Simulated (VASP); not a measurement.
# SrCa3 (Pm-3m) in VASP: single point with PBEsol

Aim: the single point of SrCa3 with PBEsol.

Program: VASP 6.6.1. These are calculated values, not measurements. Logs are shortened: lines on timing, memory, paths and dates and some standing lists are left out, and cuts for length are marked.

### 1 The cell of the first run

It takes space group Pm-3m (No. 221, cubic). The conventional cell has a = 5.870 Å, b = 5.870 Å, c = 5.870 Å, α = 90.00°, β = 90.00°, γ = 90.00°. Within 5.4 Å of Sr (site symmetry m-3m) lie 12 Ca at 4.15 Å. Ca (site symmetry 4/mmm) has 4 Sr at 4.15 Å and 8 Ca at 4.15 Å within 5.4 Å.

### 2 Single point, PBEsol (strained)

The input, INCAR:

```
SYSTEM = SrCa3
PREC     = Accurate       ! precision mode
ENCUT    = 520            ! plane-wave cutoff, eV
EDIFF    = 1E-6           ! SCF threshold, eV
ISMEAR   = 0              ! smearing method
SIGMA    = 0.1            ! smearing width, eV
LREAL    = .False.        ! projectors in reciprocal space
LASPH    = .True.         ! aspherical terms in the spheres
NELM     = 100            ! most SCF steps
ALGO     = Normal         ! electronic algorithm
ISIF     = 2              ! what is computed and relaxed
LWAVE    = .False.        ! write WAVECAR
LCHARG   = .True.         ! write CHGCAR
GGA      = PS             ! functional
LELF     = .True.         ! ELF
LVHAR    = .True.       
NBANDS   = 28             ! bands
```

The input, KPOINTS:

```
regular mesh
0
Gamma
  8 8 8
  0 0 0
```

The input, POSCAR:

```
SrCa3
1.0
    5.8698035863      0.0000000000      0.0000000000
    0.0000000000      5.8698035863      0.0000000000
    0.0000000000      0.0000000000      5.8698035863
Sr Ca
1 3
Direct
    0.0000000000      0.0000000000      0.0000000000
    0.0000000000      0.5000000000      0.5000000000
    0.5000000000      0.0000000000      0.5000000000
    0.5000000000      0.5000000000      0.0000000000
```

Potentials or basis: VASP PAW PBE potentials, release 64 (Sr_sv, Ca_sv).

Run with:

```
$ cat potpaw_PBE.64/Sr_sv/POTCAR potpaw_PBE.64/Ca_sv/POTCAR > POTCAR
$ mpirun -np 1 vasp_std > vasp.out
```

OUTCAR:

```text
SYSTEM = SrCa3
   PREC = Accurate
   ENCUT = 520
   EDIFF = 1E-6
   ISMEAR = 0
   LREAL = .False.
   LASPH = .True.
   NELM = 100
   ISIF = 2
   GGA = PS

 ion  position               nearest neighbor table
   1  0.000  0.000  0.000-   2 4.15   3 4.15   4 4.15   2 4.15   3 4.15   2 4.15   4 4.15   2 4.15
                             3 4.15   4 4.15   3 4.15   4 4.15
   2  0.000  0.500  0.500-   1 4.15   1 4.15   1 4.15   1 4.15
   3  0.500  0.000  0.500-   1 4.15   1 4.15   1 4.15   1 4.15
   4  0.500  0.500  0.000-   1 4.15   1 4.15   1 4.15   1 4.15

  LATTYP: Found a simple cubic cell.
 ALAT       =     5.8698035863

  Lattice vectors:

 A1 = (   5.8698035863,   0.0000000000,   0.0000000000)
 A2 = (   0.0000000000,   5.8698035863,   0.0000000000)
 A3 = (   0.0000000000,   0.0000000000,   5.8698035863)

Analysis of symmetry for initial positions (statically):
=====================================================================
 Subroutine PRICEL returns:
 Original cell was already a primitive cell.

 Routine SETGRP: Setting up the symmetry group for a
 simple cubic supercell.

 Subroutine GETGRP returns: Found 48 space group operations
 (whereof 48 operations were pure point group operations)
 out of a pool of 48 trial point group operations.

The static configuration has the point symmetry O_h .

Analysis of symmetry for dynamics (positions and initial velocities):
=====================================================================
 Subroutine PRICEL returns:
 Original cell was already a primitive cell.

 Routine SETGRP: Setting up the symmetry group for a
 simple cubic supercell.

 Subroutine GETGRP returns: Found 48 space group operations
 (whereof 48 operations were pure point group operations)
 out of a pool of 48 trial point group operations.

The dynamic configuration has the point symmetry O_h .

 Subroutine INISYM returns: Found 48 space group operations
 (whereof 48 operations are pure point group operations),
 and found     1 'primitive' translations

----------------------------------------------------------------------------------------

                                     Primitive cell

  volume of cell :     202.2417

  direct lattice vectors                    reciprocal lattice vectors
     5.869803586  0.000000000  0.000000000     0.170363452  0.000000000  0.000000000
     0.000000000  5.869803586  0.000000000     0.000000000  0.170363452  0.000000000
     0.000000000  0.000000000  5.869803586     0.000000000  0.000000000  0.170363452

  length of vectors
     5.869803586  5.869803586  5.869803586     0.170363452  0.170363452  0.170363452

  position of ions in fractional coordinates (direct lattice)
     0.000000000  0.000000000  0.000000000
     0.000000000  0.500000000  0.500000000
     0.500000000  0.000000000  0.500000000
     0.500000000  0.500000000  0.000000000

  ion indices of the primitive-cell ions
   primitive index   ion index
                 1           1
                 2           2
                 3           3
                 4           4

----------------------------------------------------------------------------------------

 KPOINTS: regular mesh

Automatic generation of k-mesh.
 Grid dimensions read from file:
 generate k-points for:    8    8    8

 Generating k-lattice:

  Cartesian coordinates                     Fractional coordinates (reciprocal lattice)
     0.021295431  0.000000000  0.000000000     0.125000000  0.000000000  0.000000000
     0.000000000  0.021295431  0.000000000     0.000000000  0.125000000  0.000000000
     0.000000000  0.000000000  0.021295431     0.000000000  0.000000000  0.125000000

  Length of vectors
     0.021295431  0.021295431  0.021295431

  Shift w.r.t. Gamma in fractional coordinates (k-lattice)
     0.000000000  0.000000000  0.000000000

 Subroutine IBZKPT returns following result:
 ===========================================

 Found     35 irreducible k-points:

 Following reciprocal coordinates:
            Coordinates               Weight
  0.000000  0.000000  0.000000      1.000000
  0.125000  0.000000  0.000000      6.000000
  0.250000  0.000000  0.000000      6.000000
  0.375000  0.000000  0.000000      6.000000
  0.500000  0.000000  0.000000      3.000000
  0.125000  0.125000  0.000000     12.000000
[... 16 lines left out ...]
  0.375000  0.375000  0.125000     24.000000
  0.500000  0.375000  0.125000     24.000000
 [... further k-points ...]
   k-points           NKPTS =     35   k-points in BZ     NKDIM =     35   number of bands    NBANDS=     28
   number of dos      NEDOS =    301   number of ions     NIONS =      4
   total plane-waves  NPLWV = 110592
   dimension x,y,z NGX =    48 NGY =   48 NGZ =   48
   dimension x,y,z NGXF=    96 NGYF=   96 NGZF=   96
   ions per type =               1   3
   NGX,Y,Z   is equivalent  to a cutoff of  13.59, 13.59, 13.59 a.u.
   NGXF,Y,Z  is equivalent  to a cutoff of  27.19, 27.19, 27.19 a.u.
 SYSTEM =  SrCa3
   PREC   = accura    normal or accurate (medium, high low for compatibility)
   ISTART =      0    job   : 0-new  1-cont  2-samecut
   ICHARG =      2    charge: 1-file 2-atom 10-const
   ISPIN  =      1    spin polarized calculation?
   LNONCOLLINEAR =      F non collinear calculations
   LSORBIT =      F    spin-orbit coupling
   LASPH  =      T    aspherical Exc in radial PAW
   ENCUT  =  520.0 eV  38.22 Ry    6.18 a.u.  10.91 10.91 10.91*2*pi/ulx,y,z
   NELM   =    100;   NELMIN=  2; NELMDL= -5     # of ELM steps
   EDIFF  = 0.1E-05   stopping-criterion for ELM
   LREAL  =      F    real-space projection
   EDIFFG = 0.1E-04   stopping-criterion for IOM
   NSW    =      0    number of steps for IOM
   IBRION =     -1    ionic relax: 0-MD 1-quasi-New 2-CG
   NFREE  =      0    steps in history (QN), initial steepest desc. (CG)
   ISIF   =      2    stress and relaxation
   ISYM   =      2    0-nonsym 1-usesym 2-fastsym
   POTIM  = 0.5000    time-step for ionic-motion
   TEBEG  =    0.0;   TEEND  =   0.0 temperature during run
   PSTRESS=    0.0 pullay stress
   NELECT =      40.0000    total number of electrons
   NUPDOWN=      -1.0000    fix difference up-down
   EMIN   =  10.00;   EMAX   =-10.00  energy-range for DOS
   EFERMI =   0.00;   METHOD = LEGACY
   ISMEAR =     0;   SIGMA  =   0.10  broadening in eV -4-tet -1-fermi 0-gaus
   EFERMI_NEDOS =   21; number of points for ismear=-14 and -15
   IALGO  =     38    algorithm
   IMIX   =      4    mixing-type and parameters
     AMIX     =   0.40;   BMIX     =  1.00
     AMIX_MAG =   1.60;   BMIX_MAG =  1.00
  volume/ion in A,a.u.               =      50.56       341.20
  Fermi-wavevector in a.u.,A,eV,Ry     =   0.953831  1.802479 12.378483  0.909793
  Thomas-Fermi vector in A             =   2.082522
   LORBIT       =      0    0 simple, 1 ext, 2 COOP (PROOUT), +10 PAW based schemes
   GGA     = PS    functional components
   LHFCALC =     F    Hartree Fock is set to
   AEXX    =    0.0000 exact exchange contribution
   IVDW    =     0    specifies the selected vdW correction
   LEPSILON=     F    determine dielectric tensor
   LRPA    =     F    only Hartree local field effects (RPA)
 non-spin polarized calculation
 Gauss-broadening in eV      SIGMA  =   0.10
  energy-cutoff  :      520.00
  volume of cell :      202.24
 maximum number of plane-waves:      5520
 NGX is ok and might be reduce to    48
   NGX = 21   NGY = 21   NGZ = 21

 number of electron      40.0000005 magnetization

 Free energy of the ion-electron system (eV)
  ---------------------------------------------------
  ext. energy  EPLUGINS =         0.00000000
  ---------------------------------------------------
  free energy    TOTEN  =        -8.00837019 eV

  energy without entropy =       -7.97398538  energy(sigma->0) =       -7.99117778

 E-fermi :   1.3708     XC(G=0):  -7.3698

 val. band max:        1.3707206144   @ k =   0.3750   0.0000   0.0000
 cond. band min:       1.3803428430   @ k =   0.5000   0.5000   0.3750
 fundamental gap:      0.0096222286
 Fermi energy:         1.3707527378

 k-point     1 :       0.0000    0.0000    0.0000
  band No.  band energies     occupation
      1     -40.8678      2.00000
      2     -40.8620      2.00000
      3     -40.8620      2.00000
      4     -35.0280      2.00000
      5     -21.9333      2.00000
      6     -21.9333      2.00000
[... 20 lines left out ...]
     27       3.5120      0.00000
     28       3.5120      0.00000

 k-point     2 :       0.1250    0.0000    0.0000
  band No.  band energies     occupation
      1     -40.8676      2.00000
      2     -40.8622      2.00000
      3     -40.8620      2.00000
      4     -35.0280      2.00000
      5     -21.9323      2.00000
      6     -21.9323      2.00000
[... 20 lines left out ...]
     27       3.4337      0.00000
     28       3.5421      0.00000

 k-point     3 :       0.2500    0.0000    0.0000
  band No.  band energies     occupation
      1     -40.8671      2.00000
      2     -40.8628      2.00000
      3     -40.8620      2.00000
      4     -35.0280      2.00000
      5     -21.9295      2.00000
      6     -21.9295      2.00000
[... 20 lines left out ...]
     27       3.2077      0.00000
     28       3.6329      0.00000

 k-point     4 :       0.3750    0.0000    0.0000
  band No.  band energies     occupation
      1     -40.8663      2.00000
      2     -40.8635      2.00000
      3     -40.8620      2.00000
      4     -35.0280      2.00000
      5     -21.9260      2.00000
      6     -21.9260      2.00000
[... 578 lines left out ...]
     27       3.1939      0.00000
     28       3.2791      0.00000

 k-point    23 :       0.3750    0.3750    0.1250
  band No.  band energies     occupation
      1     -40.8651      2.00000
      2     -40.8637      2.00000
      3     -40.8631      2.00000
      4     -35.0280      2.00000
      5     -21.9314      2.00000
      6     -21.9265      2.00000
[... 20 lines left out ...]
     27       2.8431      0.00000
     28       3.3337      0.00000

 k-point    24 :       0.5000    0.3750    0.1250
  band No.  band energies     occupation
      1     -40.8646      2.00000
      2     -40.8640      2.00000
      3     -40.8633      2.00000
      4     -35.0280      2.00000
      5     -21.9296      2.00000
      6     -21.9294      2.00000
[... 20 lines left out ...]
     27       3.0694      0.00000
     28       3.1271      0.00000

 [... further k-points ...]
[... 5 lines left out ...]
  --------------------------------------------------------------------------------------
  -------------------------------------------------------------------------------------
  Total       -2.4582819     -2.4582819     -2.4582819      0.0000000      0.0000000     -0.0000000
  in kB      -19.4747351    -19.4747351    -19.4747351      0.0000000      0.0000000     -0.0000000
  external PRESSURE =     -19.4747351 kB  Pullay stress =       0.0000000 kB

 VOLUME and BASIS-vectors are now :
 -----------------------------------------------------------------------------
  energy-cutoff  :      520.00
  volume of cell :      202.24
      direct lattice vectors                 reciprocal lattice vectors
     5.869803586  0.000000000  0.000000000     0.170363452  0.000000000  0.000000000
     0.000000000  5.869803586  0.000000000     0.000000000  0.170363452  0.000000000
     0.000000000  0.000000000  5.869803586     0.000000000  0.000000000  0.170363452

 POSITION                                       TOTAL-FORCE (eV/Angst)
 -----------------------------------------------------------------------------------
      0.00000      0.00000      0.00000         0.000000      0.000000      0.000000
      0.00000      2.93490      2.93490         0.000000      0.000000      0.000000
      2.93490      0.00000      2.93490         0.000000      0.000000      0.000000
      2.93490      2.93490      0.00000         0.000000      0.000000      0.000000
 -----------------------------------------------------------------------------------
    total drift:                                0.000000      0.000000     -0.000000

  FREE ENERGIE OF THE ION-ELECTRON SYSTEM (eV)
  ---------------------------------------------------
  free  energy   TOTEN  =        -8.0083701856 eV

  energy  without entropy=       -7.9739853770  energy(sigma->0) =       -7.99117778
```

Wall time 1.8 min (1 thread of Intel Xeon 6975P-C (Granite Rapids), shared host); peak memory 0.43 GiB.

Results:

| Quantity | Value |
| --- | --- |
| Free energy | -8.0084 eV |
| Pressure | -1.9 GPa |
| Band gap on the k mesh | zero (bands 20 and 21 overlap by 0.61 eV) |

Caveat: the cell differs from its parent crystal (strained); the PAW data sets were made with another functional, which shifts forces and pressure a little.
